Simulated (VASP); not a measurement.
# VASP on Ba3Mg: levels and jobs varied

Aim: see what Ba3Mg gives as the level of theory, the job and the settings change. The steps: relaxation of the start cell, reference run, ionic relaxation at fixed cell (PBEsol + D3(BJ), atoms displaced, through ASE), changed input, equation of state by an ASE loop (PBE), bands along the symmetry lines (PBEsol + D4), bands along the symmetry lines (LDA) and full relaxation (PBE + D4 + SOC). The cell is invented: it takes the structure of a Materials Project entry for Sr3Mg (space group 187 there), with some of its atoms replaced by other elements, volume scaled by an estimate. It may not be a known or stable phase.

Program: VASP 6.6.1. Level of theory: PBE; plane waves and PAW (Ba_sv, Mg), in the first sound run; inputs show where later runs differ. Results are calculated unless marked as measured.

### Step 1. Set-up

Before any relaxation, the start is as follows. It takes space group P-6m2 (No. 187, hexagonal). The conventional cell has a = 4.411 Å, b = 4.411 Å, c = 12.971 Å, α = 90.00°, β = 90.00°, γ = 120.00°. Ba has 12 Ba at 4.41 to 4.49 Å nearest. Ba has 3 Mg at 3.78 Å and 9 Ba at 4.41 to 4.49 Å nearest. Nearest to Mg lie 6 Ba at 3.78 Å. It derives from Sr3Mg. it takes the structure of a Materials Project entry for Sr3Mg (space group 187 there), with some of its atoms replaced by other elements, volume scaled by an estimate. Farther neighbours are not listed.

### Step 2. Relaxation of the start cell

Properties are meant for the cell that this level of theory prefers, so cell and atoms are relaxed first (ISIF = 3) until forces and stress are small; EDIFFG sets the threshold. PBE, the usual starting point, adds the gradient of the density.

The input, INCAR:

```
SYSTEM = Ba3Mg
PREC = Accurate
ENCUT = 400
EDIFF = 1E-06
NELM = 100
ISMEAR = -1
SIGMA = 0.05
LREAL = .FALSE.
ALGO = Normal
GGA = PE
LORBIT = 11
LWAVE = .FALSE.
LCHARG = .FALSE.
KPAR = 2
IBRION = 2
NSW = 60
ISIF = 3
EDIFFG = -0.01
```

The input, POSCAR:

```
Ba3Mg
1.0
    4.4109700000      0.0000000000      0.0000000000
   -2.2054850000      3.8200120000      0.0000000000
    0.0000000000      0.0000000000     12.9706760000
Ba Mg
3 1
Direct
    0.3333333300      0.6666666700      0.0000000000
    0.0000000000      0.0000000000      0.2847300000
    0.0000000000      0.0000000000      0.7152700000
    0.3333333300      0.6666666700      0.5000000000
```

The input, KPOINTS:

```
Automatic mesh
0
Gamma
6 6 2
0 0 0
```

PAW data sets: Ba_sv and Mg (PBE family, release 64).

Run with:

```sh
$ mpirun -np 2 vasp_std
```

What it wrote:

```text
[banner, memory and clock lines left out]
running    2 mpi-ranks, on    1 nodes
 distrk:  each k-point on    1 cores,    2 groups
 distr:  one band on    1 cores,    1 groups

 POSCAR found type information on POSCAR BaMg
 POSCAR found :  2 types and       4 ions
 LDA part: xc-table for (Slater+PW92), standard interpolation
 POSCAR, INCAR and KPOINTS ok, starting setup
 FFT: planning ... GRIDC
 FFT: planning ... GRID_SOFT
 FFT: planning ... GRID
 WAVECAR not read
 entering main loop
       N       E                     dE             d eps       ncg     rms          rms(c)
DAV:   1     0.235918401341E+03    0.23592E+03   -0.11246E+04   560   0.106E+03
DAV:   2     0.129665890400E+02   -0.22295E+03   -0.21941E+03   764   0.234E+02
DAV:   3    -0.582429344372E+01   -0.18791E+02   -0.18585E+02   756   0.732E+01
DAV:   4    -0.700260348375E+01   -0.11783E+01   -0.11581E+01   908   0.153E+01
DAV:   5    -0.702490163862E+01   -0.22298E-01   -0.22038E-01   728   0.203E+00    0.325E+00
DAV:   6    -0.694183348926E+01    0.83068E-01   -0.38907E-01   704   0.214E+00    0.183E+00
DAV:   7    -0.692180515378E+01    0.20028E-01   -0.10521E-01   744   0.159E+00    0.117E+00
DAV:   8    -0.691793665788E+01    0.38685E-02   -0.32461E-02   712   0.100E+00    0.171E-01
DAV:   9    -0.691755274832E+01    0.38391E-03   -0.45009E-03   928   0.342E-01    0.542E-02
DAV:  10    -0.691753830621E+01    0.14442E-04   -0.46165E-04   704   0.999E-02    0.281E-02
DAV:  11    -0.691756672099E+01   -0.28415E-04   -0.97872E-05   716   0.488E-02    0.787E-03
DAV:  12    -0.691756968574E+01   -0.29647E-05   -0.12485E-05   760   0.155E-02    0.260E-03
DAV:  13    -0.691756968613E+01   -0.39654E-09   -0.19380E-06   544   0.828E-03
   1 F= -.69175697E+01 E0= -.68988921E+01  d E =-.691757E+01
 curvature:   0.00 expect dE= 0.000E+00 dE for cont linesearch  0.000E+00
 trial: gam= 0.00000 g(F)=  0.131E-02 g(S)=  0.171E-02 ort = 0.000E+00 (trialstep = 0.100E+01)
 search vector abs. value=  0.302E-02
 bond charge predicted
       N       E                     dE             d eps       ncg     rms          rms(c)
DAV:   1    -0.692405895457E+01   -0.64893E-02   -0.32440E-01   564   0.325E+00    0.273E-01
DAV:   2    -0.692136344315E+01    0.26955E-02   -0.92541E-03   680   0.585E-01    0.138E-01
DAV:   3    -0.692039650111E+01    0.96694E-03   -0.21011E-03   744   0.261E-01    0.449E-02
DAV:   4    -0.692034408827E+01    0.52413E-04   -0.50491E-04   884   0.108E-01    0.228E-02
DAV:   5    -0.692034448873E+01   -0.40046E-06   -0.33632E-05   716   0.217E-02    0.148E-02
DAV:   6    -0.692034442698E+01    0.61751E-07   -0.79043E-06   664   0.139E-02
   2 F= -.69203444E+01 E0= -.69018799E+01  d E =-.277474E-02
[...]
3 F= -.69257399E+01 E0= -.69077219E+01  d E =-.817021E-02
[...]
4 F= -.69240348E+01 E0= -.69061971E+01  d E =-.646515E-02
[...]
5 F= -.69269713E+01 E0= -.69091186E+01  d E =-.940161E-02
[...]
6 F= -.69291466E+01 E0= -.69115767E+01  d E =-.217532E-02
[...]
7 F= -.69315036E+01 E0= -.69146404E+01  d E =-.453228E-02
[...]
8 F= -.69320098E+01 E0= -.69149798E+01  d E =-.506185E-03
 trial-energy change:   -0.000506  1 .order   -0.000508   -0.001753    0.000737
 step:   2.2324(harm=  2.2324)  dis= 0.00664  next Energy=    -6.932121 (dE=-0.617E-03)
 bond charge predicted
       N       E                     dE             d eps       ncg     rms          rms(c)
DAV:   1    -0.693424494804E+01   -0.22359E-02   -0.10436E-01   560   0.199E+00    0.206E-01
DAV:   2    -0.693268022256E+01    0.15647E-02   -0.55772E-03   672   0.468E-01    0.106E-01
DAV:   3    -0.693205444827E+01    0.62577E-03   -0.25716E-03   664   0.295E-01    0.191E-02
DAV:   4    -0.693208997235E+01   -0.35524E-04   -0.21580E-04   776   0.532E-02    0.159E-02
DAV:   5    -0.693209984744E+01   -0.98751E-05   -0.74335E-06   720   0.108E-02    0.128E-02
DAV:   6    -0.693211724861E+01   -0.17401E-04   -0.84508E-06   740   0.149E-02    0.248E-03
DAV:   7    -0.693211889958E+01   -0.16510E-05   -0.56241E-07   348   0.463E-03    0.801E-04
DAV:   8    -0.693211899789E+01   -0.98310E-07   -0.24927E-07   312   0.259E-03
   9 F= -.69321190E+01 E0= -.69151424E+01  d E =-.615426E-03
 curvature:  -1.82 expect dE=-0.266E-05 dE for cont linesearch -0.277E-07
 trial: gam=-0.01340 g(F)=  0.627E-06 g(S)=  0.828E-06 ort =-0.371E-05 (trialstep = 0.298E+01)
 search vector abs. value=  0.172E-05
 reached required accuracy - stopping structural energy minimisation
```

The job ended after 80 s (2 MPI ranks of Intel Xeon 6975P-C (Granite Rapids), shared host; peak memory 0.57 GiB; 2.6 min of CPU time).

The logs omit lines about the potential files and the build; timing stands in the text.

Parts of OUTCAR (step 2):

```text
ion  position               nearest neighbor table
   1  0.333  0.667  0.000-   2 4.49   3 4.49   2 4.49   3 4.49   2 4.49   3 4.49
   2  0.000  0.000  0.285-   4 3.78   4 3.78   4 3.78   1 4.49   1 4.49   1 4.49
   3  0.000  0.000  0.715-   4 3.78   4 3.78   4 3.78   1 4.49   1 4.49   1 4.49
   4  0.333  0.667  0.500-   2 3.78   3 3.78   2 3.78   3 3.78   2 3.78   3 3.78

  LATTYP: Found a hexagonal cell.
 ALAT       =     4.4109700000
 C/A-ratio  =     2.9405495843

 Subroutine GETGRP returns: Found 12 space group operations
 (whereof 12 operations were pure point group operations)

The static configuration has the point symmetry D_3h.

 Found     14 irreducible k-points:

   k-points           NKPTS =     14   k-points in BZ     NKDIM =     14   number of bands    NBANDS=     20

   dimension x,y,z NGX =    30 NGY =   30 NGZ =   90
   dimension x,y,z NGXF=    60 NGYF=   60 NGZF=  180

   ENCUT  =  400.0 eV  29.40 Ry    5.42 a.u.   7.19  7.19 21.15*2*pi/ulx,y,z

   NELECT =      32.0000    total number of electrons

 k-points in reciprocal lattice and weights: Automatic mesh
   0.00000000  0.00000000  0.00000000       0.014
   0.16666667  0.00000000  0.00000000       0.083
   0.33333333  0.00000000  0.00000000       0.083
   0.50000000  0.00000000  0.00000000       0.042
   0.16666667  0.16666667  0.00000000       0.083
   0.33333333  0.16666667  0.00000000       0.167
   0.33333333  0.33333333  0.00000000       0.028
   0.00000000  0.00000000  0.50000000       0.014
   0.16666667  0.00000000  0.50000000       0.083
[...]
0.33333333  0.16666667  0.50000000       0.167
   0.33333333  0.33333333  0.50000000       0.028

 average (electrostatic) potential at core
       1 -39.6287       2 -39.4597       3 -39.4597       4 -40.5753

 E-fermi :   1.5588

 k-point     1 :       0.0000    0.0000    0.0000
  band No.  band energies     occupation
    ...
     12     -12.2646      2.00000
     13      -2.1444      2.00000
     14      -0.5173      2.00000
     15      -0.3803      2.00000
     16       0.9490      1.99999
     17       2.3817      0.00000
     18       2.8039      0.00000
     19       3.2058      0.00000
     20       3.2058      0.00000

 k-point     2 :       0.1667    0.0000    0.0000
  band No.  band energies     occupation
    ...
     12     -12.2845      2.00000
     13      -1.8413      2.00000
     14      -0.2004      2.00000
     15       0.0200      2.00000
     16       1.2816      1.99221
     17       2.0801      0.00006
     18       2.6033      0.00000
     19       2.7695      0.00000
     20       2.9799      0.00000

 k-point     3 :       0.3333    0.0000    0.0000
  band No.  band energies     occupation
    ...
     12     -12.3237      2.00000
     13      -1.0969      2.00000
     14       0.3921      2.00000
     15       0.7416      2.00000
     16       1.4339      1.84786
     17       1.6948      0.12352
     18       1.9178      0.00152
     19       2.4096      0.00000
     20       2.4148      0.00000

  Total       -0.0033254     -0.0033254      0.0068219      0.0000000      0.0000000      0.0000000
  in kB       -0.0239317     -0.0239317      0.0490947      0.0000000      0.0000000      0.0000000
  external PRESSURE =       0.0004105 kB  Pullay stress =       0.0000000 kB

  energy-cutoff  :      400.00
  volume of cell :      222.63
      direct lattice vectors                 reciprocal lattice vectors
     4.474590192  0.000000000  0.000000000     0.223484153  0.129028639 -0.000000000
    -2.237295096  3.875108700  0.000000000     0.000000000  0.258057277 -0.000000000
     0.000000000  0.000000000 12.839391340    -0.000000000 -0.000000000  0.077885312

 POSITION                                       TOTAL-FORCE (eV/Angst)
 -----------------------------------------------------------------------------------
     -0.00000      2.58341      0.00000         0.000000     -0.000000     -0.000000
      0.00000      0.00000      3.74592        -0.000000     -0.000000     -0.002550
      0.00000      0.00000      9.09347        -0.000000     -0.000000      0.002550
     -0.00000      2.58341      6.41970        -0.000000      0.000000     -0.000000
 -----------------------------------------------------------------------------------
    total drift:                                0.000014     -0.000008     -0.000000

  FREE ENERGIE OF THE ION-ELECTRON SYSTEM (eV)
  ---------------------------------------------------
  free  energy   TOTEN  =        -6.9321189979 eV

  energy  without entropy=       -6.8981657185  energy(sigma->0) =       -6.91514236

 reached required accuracy - stopping structural energy minimisation

 total charge
# of ion       s       p       d       tot
------------------------------------------
    1        2.069   5.550   0.269   7.889
    2        2.061   5.556   0.281   7.898
    3        2.061   5.556   0.281   7.898
    4        0.269   0.073   0.002   0.345
--------------------------------------------------
tot          6.459  16.735   0.834  24.029

[... 3 further parts left out ...]
```

CONTCAR:

```
Ba3Mg
   1.00000000000000
     4.4745901924389306    0.0000000000000000    0.0000000000000000
    -2.2372950962194653    3.8751086996529813    0.0000000000000000
     0.0000000000000000    0.0000000000000000   12.8393913396599864
  Ba              Mg
     3     1
Direct
     0.3333333300000021    0.6666666699999979    0.0000000000000000
     0.0000000000000000    0.0000000000000000    0.2917522910181220
     0.0000000000000000    0.0000000000000000    0.7082477089818779
     0.3333333300000021    0.6666666699999979    0.5000000000000000
```

The k-mesh is coarse for a metal. Harder data sets than Ba_sv exist (the GW ones), and pressures, volumes and forces can shift noticeably with them. The run keeps the 12 symmetry operations of its start, so it cannot find a distortion of lower symmetry.

Step by step:

```tsv
step	energy less that of the first step (eV)	largest force (eV/Å)	pressure (GPa)	volume (Å³)
1	0.0000	0.1167	0.05	218.56
2	-0.0028	0.1115	0.04	219.13
3	-0.0082	0.0966	0.00	220.83
4	-0.0065	0.0634	-0.08	224.14
5	-0.0094	0.0839	-0.04	222.16
6	-0.0116	0.0615	-0.01	221.78
7	-0.0139	0.0011	0.08	220.79
8	-0.0144	0.0037	-0.03	223.41
9	-0.0145	0.0025	0.00	222.63
```

```tsv
conventional cell, symmetrised	before	after	change
a (Å)	4.411	4.475	+1.4 %
b (Å)	4.411	4.475	+1.4 %
c (Å)	12.971	12.839	-1.0 %
volume (Å³/atom)	54.64	55.66	+1.9 %
```

The atoms that moved most (Å, as changes of fractional coordinates times the final cell):

```tsv
atom	dx	dy	dz	length
Ba2	0.000	0.000	0.090	0.090
Ba3	0.000	0.000	-0.090	0.090
```

The relaxed structure:

```xyz
4
Lattice="4.4746 0.0000 0.0000 -2.2373 3.8751 0.0000 0.0000 0.0000 12.8394" Properties=species:S:1:pos:R:3 pbc="T T T"
Ba    0.0000    2.5834    0.0000
Ba    0.0000    0.0000    3.7459
Ba    0.0000    0.0000    9.0935
Mg    0.0000    2.5834    6.4197
```

This step gave:

```yaml
electrons: 32
bands: 20
irreducible_k_points: 14
symmetry_operations: 12
free_energy_toten: -6.932 eV
energy_at_zero_smearing: -6.915 eV
fermi_energy: 1.559 eV
pressure: 4.10e-5 GPa
metallic: yes
scf_cycles_over_all_ionic_steps: 75
```

It ends with a largest force of 0.003 eV/Å and a pressure of 0.00 GPa.

### Step 3. Reference run

A single point gives energy, forces and stress at these settings.

Edit INCAR of step 2 so:

```diff
@@ -14,5 +14,2 @@
 KPAR = 2
-IBRION = 2
-NSW = 60
-ISIF = 3
-EDIFFG = -0.01
+ISIF = 2
```

The input, POSCAR:

```
Ba3Mg
1.0
    4.4745901924      0.0000000000      0.0000000000
   -2.2372950962      3.8751086997      0.0000000000
    0.0000000000      0.0000000000     12.8393913397
Ba Mg
3 1
Direct
    0.3333333300      0.6666666700      0.0000000000
    0.0000000000      0.0000000000      0.2917522910
    0.0000000000      0.0000000000      0.7082477090
    0.3333333300      0.6666666700      0.5000000000
```

KPOINTS is that of step 2.

Run with:

```sh
$ mpirun -np 2 vasp_std
```

What it wrote:

```text
[... set-up lines as in an earlier step ...]
 entering main loop
       N       E                     dE             d eps       ncg     rms          rms(c)
DAV:   1     0.232009452362E+03    0.23201E+03   -0.11192E+04   560   0.105E+03
DAV:   2     0.124551275584E+02   -0.21955E+03   -0.21628E+03   756   0.229E+02
DAV:   3    -0.592471494987E+01   -0.18380E+02   -0.18153E+02   800   0.728E+01
DAV:   4    -0.696454264454E+01   -0.10398E+01   -0.10269E+01   872   0.143E+01
DAV:   5    -0.698689373996E+01   -0.22351E-01   -0.22174E-01   740   0.209E+00    0.310E+00
DAV:   6    -0.694040072284E+01    0.46493E-01   -0.10998E-01   776   0.138E+00    0.179E+00
DAV:   7    -0.693488918168E+01    0.55115E-02   -0.70154E-02   764   0.146E+00    0.442E-01
DAV:   8    -0.693266184916E+01    0.22273E-02   -0.12222E-02   840   0.507E-01    0.136E-01
DAV:   9    -0.693232450259E+01    0.33735E-03   -0.48409E-03   744   0.288E-01    0.453E-02
DAV:  10    -0.693233674570E+01   -0.12243E-04   -0.35232E-04   860   0.835E-02    0.241E-02
DAV:  11    -0.693236515206E+01   -0.28406E-04   -0.58595E-05   744   0.410E-02    0.669E-03
DAV:  12    -0.693236715903E+01   -0.20070E-05   -0.72473E-06   660   0.152E-02    0.226E-03
DAV:  13    -0.693236729299E+01   -0.13396E-06   -0.10103E-06   408   0.606E-03
   1 F= -.69323673E+01 E0= -.69153906E+01  d E =-.339533E-01
```

Elapsed: 12 s, on 2 MPI ranks; peak memory 0.52 GiB.

OUTCAR, selected parts (step 3):

```text
  LATTYP: Found a hexagonal cell.
 ALAT       =     4.4745901924
 C/A-ratio  =     2.8694005010

The static configuration has the point symmetry D_3h.

 Found     14 irreducible k-points:

   dimension x,y,z NGX =    30 NGY =   30 NGZ =   84
   dimension x,y,z NGXF=    60 NGYF=   60 NGZF=  168

   ENCUT  =  400.0 eV  29.40 Ry    5.42 a.u.   7.30  7.30 20.94*2*pi/ulx,y,z

   NELECT =      32.0000    total number of electrons

 E-fermi :   1.5588

 k-point     1 :       0.0000    0.0000    0.0000
  band No.  band energies     occupation
    ...
     12     -12.2646      2.00000
     13      -2.1444      2.00000
     14      -0.5172      2.00000
     15      -0.3803      2.00000
     16       0.9490      1.99999
     17       2.3817      0.00000
     18       2.8040      0.00000
     19       3.2059      0.00000
     20       3.2061      0.00000

 k-point     2 :       0.1667    0.0000    0.0000
  band No.  band energies     occupation
    ...
     12     -12.2845      2.00000
     13      -1.8413      2.00000
     14      -0.2004      2.00000
     15       0.0199      2.00000
     16       1.2816      1.99221
     17       2.0801      0.00006
     18       2.6034      0.00000
     19       2.7695      0.00000
     20       2.9814      0.00000

  Total       -0.0019140     -0.0019140      0.0077545      0.0000000      0.0000000     -0.0000000
  in kB       -0.0137745     -0.0137745      0.0558065      0.0000000      0.0000000     -0.0000000
  external PRESSURE =       0.0094192 kB  Pullay stress =       0.0000000 kB

  energy-cutoff  :      400.00
  volume of cell :      222.63
      direct lattice vectors                 reciprocal lattice vectors
     4.474590192  0.000000000  0.000000000     0.223484153  0.129028639  0.000000000
    -2.237295096  3.875108700  0.000000000     0.000000000  0.258057277  0.000000000
     0.000000000  0.000000000 12.839391340     0.000000000  0.000000000  0.077885312

 POSITION                                       TOTAL-FORCE (eV/Angst)
 -----------------------------------------------------------------------------------
     -0.00000      2.58341      0.00000         0.000000      0.000000      0.000000
      0.00000      0.00000      3.74592         0.000000     -0.000000     -0.001990
      0.00000      0.00000      9.09347         0.000000     -0.000000      0.001990
     -0.00000      2.58341      6.41970        -0.000000     -0.000000      0.000000
 -----------------------------------------------------------------------------------
    total drift:                                0.000014     -0.000008     -0.000000

  FREE ENERGIE OF THE ION-ELECTRON SYSTEM (eV)
  ---------------------------------------------------
  free  energy   TOTEN  =        -6.9323672930 eV

  energy  without entropy=       -6.8984139458  energy(sigma->0) =       -6.91539062

[... 3 parts as in an earlier step ...]

[... 7 further parts left out ...]
```

Numbers from this step:

```yaml
scf_cycles: 13
pressure: 9.42e-4 GPa
```

The pressure is 0.00 GPa and the largest force 0.002 eV/Å.

(Continued in part 2 of 4.)

[Lines on the potential files, build, host, timing and source positions are cut from VASP's logs without a mark.]

[Logs are printed without paths, hosts, clocks, repeated set-up lines and the standing remarks that a program may print on its own settings, such as how far it seeks lower states.]

[Hosts, paths, dates, database ids (printed as entryN), source tags and the programs' standing remarks are cut or masked in the printed files.]

[A measured line is paired with the nearest computed mode of its activity, which favours agreement.]

[In band tables of VASP the shares of atoms and orbitals are scaled to a sum of 1 inside the atoms' spheres.]
